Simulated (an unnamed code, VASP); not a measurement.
## Cross-check of Li12NCl12 between VASP and the unnamed code

One calculation is typed for both programs; each brings its own data sets and cutoff. How far apart do they land? The structure shown is the end of the VASP relaxation below.

Calculated with the unnamed code; plane waves, with VASP 6.6.1 beside it; single point at PBE.

### Step 1. The starting structure

The cell holds 25 atoms: 12 Cl, 12 Li and 1 N. Cell: a = 7.283 Å, b = 7.283 Å, c = 10.924 Å, α = 60.0°, β = 60.0°, γ = 60.0°. It derives from LiCl. Nearest the centre at fractional (0.125, 0.125, 0.083): N25 at 1.17 Å, Cl3 at 2.29 Å, Li13 at 2.29 Å, Li14 at 2.30 Å, Cl7 at 2.30 Å, Li19 at 2.31 Å, Cl1 at 2.31 Å, Li16 at 2.33 Å. The cell carries charge +1.

### Step 2. VASP: relaxation, PBE

This run makes the geometry at which the two programs are then compared.

Lines of VASP's logs that name or quote its potential files are left out.

Contents of INCAR:

```
SYSTEM = Li12NCl12
PREC = Normal
ENCUT = 400
EDIFF = 1E-05
NELM = 120
ISMEAR = 0
SIGMA = 0.05
LREAL = Auto
ALGO = Fast
GGA = PE
NELECT = 100
ISPIN = 2
MAGMOM = 0 0 0 0.6 0 0 0.6 0 0 0 0 0 0 0 0 0 0 0 0.6 0 0 0 0 0 0.6
LORBIT = 11
LWAVE = True
LCHARG = .FALSE.
NCORE = 4
IBRION = 2
NSW = 50
ISIF = 2
EDIFFG = -0.03
POTIM = 0.4
MAXMIX = 40
ISYM = 0
```

Contents of POSCAR:

```
Li12NCl12
1.0
    0.0000000000      5.1495234134      5.1495234134
    5.1495234134      0.0000000000      5.1495234134
    7.7242851201      7.7242851201      0.0000000000
Cl Li N
12 12 1
Direct
    0.2523491600      0.2495758900      0.1682916000
    0.2500000000      0.2500000000      0.5000000000
    0.2543187800      0.2478051400      0.8327111300
    0.2508185300      0.7523665000      0.1662313700
    0.2500000000      0.7500000000      0.5000000000
    0.2500000000      0.7500000000      0.8333333300
    0.7515521600      0.2484952800      0.1646330000
    0.7500000000      0.2500000000      0.5000000000
    0.7500000000      0.2500000000      0.8333333300
    0.7500000000      0.7500000000      0.1666666700
    0.7500000000      0.7500000000      0.5000000000
    0.7500000000      0.7500000000      0.8333333300
    0.9971843900      0.0037912300      0.9954761900
    0.9941171500      0.0019025200      0.3324883800
    0.0000000000      0.0000000000      0.6666666700
    0.9983507500      0.4986997000      0.0012377100
    0.0000000000      0.5000000000      0.3333333300
    0.0000000000      0.5000000000      0.6666666700
    0.4969808400      0.0083466400      0.9978501000
    0.5000000000      0.0000000000      0.3333333300
    0.5000000000      0.0000000000      0.6666666700
    0.5000000000      0.5000000000      0.0000000000
    0.5000000000      0.5000000000      0.3333333300
    0.5000000000      0.5000000000      0.6666666700
    0.1302912800      0.1211852400      0.0827274200
```

Contents of KPOINTS:

```
Automatic mesh
0
Gamma
2 2 2
0 0 0
```

PAW data sets: Cl, Li and N (PBE family, release 64).

On the command line:

```console
mpirun -np 4 vasp_std
```

Numbers of over 12 decimals in the logs are rounded to 6 here.

The log of the run:

```text
[banner, memory and clock lines left out]
running    4 mpi-ranks, on    1 nodes
 distrk:  each k-point on    4 cores,    1 groups
 distr:  one band on    4 cores,    1 groups

 POSCAR found type information on POSCAR ClLiN
 POSCAR found :  3 types and      25 ions
 LDA part: xc-table for (Slater+PW92), standard interpolation
 POSCAR, INCAR and KPOINTS ok, starting setup
 FFT: planning ... GRIDC
 FFT: planning ... GRID_SOFT
 FFT: planning ... GRID
 WAVECAR not read
 entering main loop
       N       E                     dE             d eps       ncg     rms          rms(c)
DAV:   1     0.561973714888E+03    0.56197E+03   -0.36560E+04  2088   0.107E+03
DAV:   2    -0.381223972022E+02   -0.60010E+03   -0.58721E+03  2808   0.216E+02
DAV:   3    -0.907570705006E+02   -0.52635E+02   -0.52323E+02  2328   0.750E+01
DAV:   4    -0.916824386385E+02   -0.92537E+00   -0.92240E+00  2536   0.116E+01
DAV:   5    -0.917012031289E+02   -0.18764E-01   -0.18757E-01  2440   0.171E+00BRMIX: very serious problems
 the old and the new charge density differ
 old charge density:   101.00000 new   99.99999
    0.115E+01
RMM:   6    -0.915153434538E+02    0.18586E+00   -0.21985E+00  2048   0.423E+00    0.686E+00
RMM:   7    -0.914274985628E+02    0.87845E-01   -0.11959E+00  2048   0.296E+00    0.443E+00
RMM:   8    -0.915031870896E+02   -0.75689E-01   -0.32093E-01  2048   0.171E+00    0.230E+00
RMM:   9    -0.914997271137E+02    0.34600E-02   -0.13447E-01  2048   0.114E+00    0.159E+00
RMM:  10    -0.914917025813E+02    0.80245E-02   -0.55586E-02  2048   0.730E-01    0.783E-01
RMM:  11    -0.915000809628E+02   -0.83784E-02   -0.13090E-02  2051   0.437E-01    0.711E-01
RMM:  12    -0.915008340282E+02   -0.75307E-03   -0.18525E-02  2084   0.386E-01    0.243E-01
RMM:  13    -0.915011307212E+02   -0.29669E-03   -0.39078E-03  2048   0.202E-01    0.129E-01
RMM:  14    -0.915012283729E+02   -0.97652E-04   -0.83708E-04  2058   0.103E-01    0.710E-02
RMM:  15    -0.915012913139E+02   -0.62941E-04   -0.16925E-04  1964   0.468E-02    0.775E-02
RMM:  16    -0.915012970917E+02   -0.57778E-05   -0.11730E-04  1761   0.344E-02    0.451E-02
RMM:  17    -0.915012975120E+02   -0.42032E-06   -0.88684E-05  1741   0.285E-02
   1 F= -.91501298E+02 E0= -.91496207E+02  d E =-.915013E+02  mag=     2.0000
[... from here on, the cycles between the ionic steps are left out ...]
   2 F= -.91925691E+02 E0= -.91925691E+02  d E =-.424393E+00  mag=     2.0000
  39 F= -.93971813E+02 E0= -.93971813E+02  d E =-.657520E-03  mag=     2.0000
  40 F= -.93972658E+02 E0= -.93972658E+02  d E =-.150237E-02  mag=     2.0000
  41 F= -.93972772E+02 E0= -.93972772E+02  d E =-.161690E-02  mag=     2.0000
  42 F= -.93972707E+02 E0= -.93972707E+02  d E =-.155150E-02  mag=     2.0000
  43 F= -.93972705E+02 E0= -.93972705E+02  d E =-.154964E-02  mag=     2.0000
  44 F= -.93972631E+02 E0= -.93972631E+02  d E =0.746278E-04  mag=     2.0000
  45 F= -.93972775E+02 E0= -.93972775E+02  d E =-.698322E-04  mag=     2.0000
  46 F= -.93973947E+02 E0= -.93973947E+02  d E =-.124186E-02  mag=     2.0000
  47 F= -.93973677E+02 E0= -.93973677E+02  d E =0.270232E-03  mag=     2.0000
  48 F= -.93974360E+02 E0= -.93974360E+02  d E =-.413299E-03  mag=     2.0000
  49 F= -.93974712E+02 E0= -.93974712E+02  d E =-.351383E-03  mag=     2.0000
 ZBRENT: can't locate minimum, use default step
 trial-energy change:   -0.000351  1 .order   -0.000318   -0.000352   -0.000284
 step:   0.7116(harm=  0.9277)  dis= 0.00285  next Energy=   -93.975277 (dE=-0.917E-03)
 bond charge predicted
       N       E                     dE             d eps       ncg     rms          rms(c)
DAV:   1    -0.939749447343E+02   -0.23037E-03   -0.14516E-01  2048   0.127E+00    0.163E-01
RMM:   2    -0.939754019716E+02   -0.45724E-03   -0.43957E-03  2048   0.261E-01    0.658E-02
RMM:   3    -0.939754643364E+02   -0.62365E-04   -0.63006E-04  2057   0.102E-01    0.853E-02
RMM:   4    -0.939754646637E+02   -0.32726E-06   -0.12195E-04  1947   0.427E-02    0.891E-02
RMM:   5    -0.939754599216E+02    0.47421E-05   -0.28505E-05  1438   0.202E-02
  50 F= -.93975460E+02 E0= -.93975460E+02  d E =-.109955E-02  mag=     2.0000
 curvature:  -1.98 expect dE=-0.432E-03 dE for cont linesearch -0.187E-03
 trial: gam=-0.08989 g(F)=  0.219E-03 g(S)=  0.000E+00 ort = 0.933E-03 (trialstep = 0.285E+00)
 search vector abs. value=  0.125E-03
 reached required accuracy - stopping structural energy minimisation
 writing wavefunctions
```

Hardware: 4 MPI ranks of AMD EPYC 7R43 (Zen 3), shared host.

From OUTCAR (step 2):

```text
NELECT = 100

 ion  position               nearest neighbor table
   1  0.252  0.250  0.168-  20 2.55  19 2.56  17 2.56  22 2.56  16 2.60  14 2.61
   2  0.250  0.250  0.500-  15 2.57  23 2.57  18 2.57  20 2.57  21 2.57  17 2.57
   3  0.254  0.248  0.833-  19 2.53  21 2.56  24 2.56  13 2.58  18 2.59  16 2.59
   4  0.251  0.752  0.166-  25 2.19  14 2.57  23 2.57  22 2.58  19 2.59  17 2.59  13 2.63
   5  0.250  0.750  0.500-  18 2.57  20 2.57  15 2.57  23 2.57  24 2.57  14 2.61
   6  0.250  0.750  0.833-  13 2.56  15 2.57  24 2.57  21 2.57  22 2.57  16 2.59
   7  0.752  0.248  0.165-  14 2.55  16 2.56  13 2.57  22 2.57  20 2.58  23 2.60
   8  0.750  0.250  0.500-  14 2.57  17 2.57  21 2.57  15 2.57  23 2.57  24 2.57
   9  0.750  0.250  0.833-  13 2.53  19 2.55  15 2.57  24 2.57  18 2.57  22 2.57
  10  0.750  0.750  0.167-  16 2.57  17 2.57  20 2.57  23 2.57  13 2.58  19 2.61
  11  0.750  0.750  0.500-  14 2.55  24 2.57  18 2.57  20 2.57  21 2.57  17 2.57
  12  0.750  0.750  0.833-  18 2.57  21 2.57  22 2.57  15 2.57  16 2.58  19 2.60
  13  0.997  0.004  0.995-  25 2.27   9 2.53   6 2.56   7 2.57  10 2.58   3 2.58   4 2.63
  14  0.994  0.002  0.332-  25 2.23   7 2.55  11 2.55   4 2.57   8 2.57   1 2.61   5 2.61
  15  0.000  0.000  0.667-   6 2.57   9 2.57   2 2.57  12 2.57   5 2.57   8 2.57
  16  0.998  0.499  0.001-  25 2.25   7 2.56  10 2.57  12 2.58   6 2.59   3 2.59   1 2.60
  17  0.000  0.500  0.333-   1 2.56  10 2.57   8 2.57   2 2.57  11 2.57   4 2.59
  18  0.000  0.500  0.667-  12 2.57   5 2.57   9 2.57  11 2.57   2 2.57   3 2.59
  19  0.497  0.008  0.998-  25 2.18   3 2.53   9 2.55   1 2.56   4 2.59  12 2.60  10 2.61
  20  0.500  0.000  0.333-   1 2.55  10 2.57   5 2.57   2 2.57  11 2.57   7 2.58
  21  0.500  0.000  0.667-   3 2.56  12 2.57   8 2.57   6 2.57  11 2.57   2 2.57
  22  0.500  0.500  0.000-   1 2.56   7 2.57  12 2.57   9 2.57   6 2.57   4 2.58
  23  0.500  0.500  0.333-   4 2.57   2 2.57  10 2.57   8 2.57   5 2.57   7 2.60
  24  0.500  0.500  0.667-   3 2.56   6 2.57   9 2.57  11 2.57   5 2.57   8 2.57
  25  0.130  0.121  0.083-  19 2.18   4 2.19  14 2.23  16 2.25  13 2.27

 Found      8 irreducible k-points:

   k-points           NKPTS =      8   k-points in BZ     NKDIM =      8   number of bands    NBANDS=     64

   dimension x,y,z NGX =    36 NGY =   36 NGZ =   54
   dimension x,y,z NGXF=    72 NGYF=   72 NGZF=  108

   ENCUT  =  400.0 eV  29.40 Ry    5.42 a.u.  11.88 11.88 17.81*2*pi/ulx,y,z

 k-points in reciprocal lattice and weights: Automatic mesh
   0.00000000  0.00000000  0.00000000       0.125
   0.50000000  0.00000000  0.00000000       0.125
   0.00000000  0.50000000  0.00000000       0.125
   0.00000000  0.50000000  0.50000000       0.125
   0.50000000  0.00000000  0.50000000       0.125
   0.50000000  0.50000000  0.00000000       0.125
   0.00000000  0.00000000  0.50000000       0.125
   0.50000000  0.50000000  0.50000000       0.125

 average (electrostatic) potential at core
       1 -92.5497       2 -92.4781       3 -92.5244       4 -96.1094       5 -92.5873
       6 -92.6128       7 -92.5981       8 -92.8322       9 -92.7880      10 -92.4582
      11 -92.4803      12 -92.4778      13 -27.2933      14 -27.2368      15 -27.2086
      16 -27.0642      17 -27.2901      18 -27.1026      19 -27.2599      20 -27.0180
      21 -27.1112      22 -27.2749      23 -27.3209      24 -27.2522      25 -68.0648

 E-fermi :   1.4413

 spin component 1
 k-point     1 :       0.0000    0.0000    0.0000
  band No.  band energies     occupation
    ...
     47       0.4582      1.00000
     48       0.5273      1.00000
     49       0.5339      1.00000
     50       0.5478      1.00000
     51       0.5778      1.00000
     52       5.8925      0.00000
     53       7.0455      0.00000
     54       7.4056      0.00000
     55       7.4503      0.00000
     56       7.6375      0.00000
    ...

 k-point     2 :       0.5000    0.0000    0.0000
  band No.  band energies     occupation
    ...
     47       0.3883      1.00000
     48       0.4072      1.00000
     49       0.4685      1.00000
     50       0.5730      1.00000
     51       0.9411      1.00000
     52       5.8514      0.00000
     53       7.7531      0.00000
     54       7.9215      0.00000
     55       8.5873      0.00000
     56       8.6138      0.00000
    ...

 k-point     3 :       0.0000    0.5000    0.0000
  band No.  band energies     occupation
    ...
     47       0.3873      1.00000
     48       0.3935      1.00000
     49       0.4129      1.00000
     50       0.8186      1.00000
     51       1.1606      1.00000
     52       5.3943      0.00000
     53       7.5992      0.00000
     54       7.9776      0.00000
     55       8.4616      0.00000
     56       8.5795      0.00000
    ...

 k-point     4 :       0.0000    0.5000    0.5000
  band No.  band energies     occupation
    ...
     47       0.2561      1.00000
     48       0.3132      1.00000
     49       0.4280      1.00000
     50       0.7833      1.00000
     51       1.1575      1.00000
     52       5.4592      0.00000
     53       8.1761      0.00000
     54       8.4012      0.00000
     55       8.4574      0.00000
     56       8.5766      0.00000
    ...

 k-point     5 :       0.5000    0.0000    0.5000
  band No.  band energies     occupation
    ...
     47       0.2577      1.00000
     48       0.2665      1.00000
     49       0.4696      1.00000
     50       0.4995      1.00000
     51       0.9572      1.00000
     52       5.8426      0.00000
     53       8.3687      0.00000
     54       8.4798      0.00000
     55       8.4876      0.00000
     56       8.5533      0.00000
    ...

 k-point     6 :       0.5000    0.5000    0.0000
  band No.  band energies     occupation
    ...
     47       0.3621      1.00000
     48       0.4160      1.00000
     49       0.4569      1.00000
     50       0.5547      1.00000
     51       1.0006      1.00000
     52       5.8131      0.00000
     53       7.9542      0.00000
     54       8.1426      0.00000
     55       8.5696      0.00000
     56       8.5758      0.00000
    ...

  Total       -3.6164328     -3.8551796     -3.8853044     -1.0133925     -0.5676539      0.9907573
  in kB      -14.1438819    -15.0776213    -15.1954395     -3.9633818     -2.2200964      3.8748554
  external PRESSURE =     -14.8056475 kB  Pullay stress =       0.0000000 kB

  energy-cutoff  :      400.00
  volume of cell :      409.66
      direct lattice vectors                 reciprocal lattice vectors
     0.000000000  5.149523413  5.149523413    -0.097096364  0.097096364  0.097096364
     5.149523413  0.000000000  5.149523413     0.097096364 -0.097096364  0.097096364
     7.724285120  7.724285120  0.000000000     0.064730909  0.064730909 -0.064730909

 POSITION                                       TOTAL-FORCE (eV/Angst)
 -----------------------------------------------------------------------------------
      2.65628      2.54316      2.65556        -0.017959      0.000885     -0.009862
      5.16510      5.13025      2.60364         0.000924      0.007245     -0.012557
      7.78402      7.64137      2.64978        -0.010675     -0.007188      0.014846
      4.82090      2.87349      4.83927        -0.012613      0.011178     -0.013820
      7.71438      5.07424      5.19696         0.005451      0.008875      0.009298
     10.36856      7.71556      5.19014         0.002415      0.010060      0.010324
      2.65466      5.07047      5.18545        -0.019222      0.009594     -0.006547
      5.21246      7.76475      5.10108         0.007558      0.008846     -0.003306
      7.67383     10.21580      5.24168         0.001820     -0.013728     -0.009935
      5.20091      5.11098      7.76221         0.005919      0.005174     -0.002303
      7.71691      7.67858      7.79982        -0.000392     -0.001553     -0.016616
     10.37157     10.25953      7.73015         0.013738     -0.012543     -0.006591
      7.80241     12.60889      5.26058         0.020011      0.011891      0.005810
      2.81928      7.63681      5.21612        -0.011047     -0.001652      0.003667
     10.25773      5.18992      5.17329        -0.000695     -0.006087      0.003108
     10.37826     12.82441      7.76115         0.005843     -0.004302     -0.003617
      5.28054      7.68649      7.42794         0.005464     -0.005326      0.002100
      7.72193      5.07185      2.69091        -0.002769     -0.003033      0.002760
      7.77396     10.18727      2.83879         0.013610     -0.006377     -0.002614
      2.59442      5.10285      2.63060        -0.000296      0.008880     -0.004359
      5.21153      7.70472      2.53871         0.000526     -0.003461      0.008636
      9.99014     10.18076      5.29549         0.004637      0.000032      0.006413
      5.25545      5.43803      5.18015         0.000217      0.002671      0.010395
      7.82904      7.61734      5.19946        -0.003639     -0.001482      0.003678
      5.79025      1.98410      5.74890        -0.008826     -0.018601      0.011092
 -----------------------------------------------------------------------------------
    total drift:                                0.008593     -0.005950      0.005083

  FREE ENERGIE OF THE ION-ELECTRON SYSTEM (eV)
  ---------------------------------------------------
  free  energy   TOTEN  =       -93.9754599216 eV

  energy  without entropy=      -93.9754599216  energy(sigma->0) =      -93.97545992

 reached required accuracy - stopping structural energy minimisation

 total charge
# of ion       s       p       d       tot
------------------------------------------
    1        1.592   3.558   0.000   5.150
    2        1.590   3.572   0.000   5.161
    3        1.590   3.568   0.000   5.159
    4        1.624   3.423   0.000   5.046
    5        1.588   3.582   0.000   5.169
    6        1.588   3.583   0.000   5.170
    7        1.592   3.562   0.000   5.154
    8        1.589   3.604   0.000   5.192
    9        1.588   3.600   0.000   5.189
   10        1.588   3.570   0.000   5.158
   11        1.588   3.578   0.000   5.165
   12        1.588   3.578   0.000   5.166
   13        0.061   0.113   0.000   0.174
   14        0.063   0.117   0.000   0.180
   15        0.058   0.107   0.000   0.165
   16        0.057   0.106   0.000   0.163
   17        0.067   0.126   0.000   0.192
   18        0.058   0.108   0.000   0.166
   19        0.061   0.112   0.000   0.173
   20        0.058   0.109   0.000   0.167
   21        0.058   0.108   0.000   0.166
   22        0.069   0.130   0.000   0.199
   23        0.066   0.126   0.000   0.192
   24        0.057   0.106   0.000   0.163
   25        1.359   2.145   0.000   3.504
--------------------------------------------------
tot         21.195  46.290   0.000  67.485

 magnetization (x)
# of ion       s       p       d       tot
------------------------------------------
    1        0.002   0.053   0.000   0.055
    2        0.001   0.018   0.000   0.019
    3        0.002   0.038   0.000   0.040
    4        0.005   0.245   0.000   0.250
    5        0.000   0.002   0.000   0.002
    6        0.000   0.001   0.000   0.001
    7        0.002   0.051   0.000   0.054
    8        0.000   0.001   0.000   0.002
    9        0.000   0.001   0.000   0.002
   10       -0.000   0.001   0.000   0.001
   11        0.000   0.001   0.000   0.001
   12       -0.000   0.000   0.000   0.000
   13        0.001   0.003   0.000   0.005
   14        0.002   0.005   0.000   0.006
   15        0.000   0.000   0.000   0.000
   16       -0.000  -0.000   0.000  -0.000
   17        0.001   0.002   0.000   0.003
   18        0.000   0.000   0.000   0.000
   19        0.001   0.003   0.000   0.005
   20       -0.000  -0.000   0.000  -0.000
   21        0.000   0.000   0.000   0.000
   22        0.001   0.002   0.000   0.003
   23        0.001   0.002   0.000   0.003
   24        0.000   0.000   0.000   0.000
   25        0.023   0.916   0.000   0.939
--------------------------------------------------
tot          0.043   1.346   0.000   1.389

[... 6 further parts left out ...]
```

The cell is charged against a uniform background. The gap is read on the k-mesh alone, so it is an upper bound where the band edges lie off the mesh.

(Continued in part 2 of 2.)

[Lines on the potential files, build, host, timing and source positions are cut from VASP's logs without a mark.]

[Logs are printed without paths, hosts, clocks, repeated set-up lines and the standing remarks that a program may print on its own settings, such as how far it seeks lower states.]

[Hosts, paths, dates, database ids (printed as entryN), source tags and the programs' standing remarks are cut or masked in the printed files.]
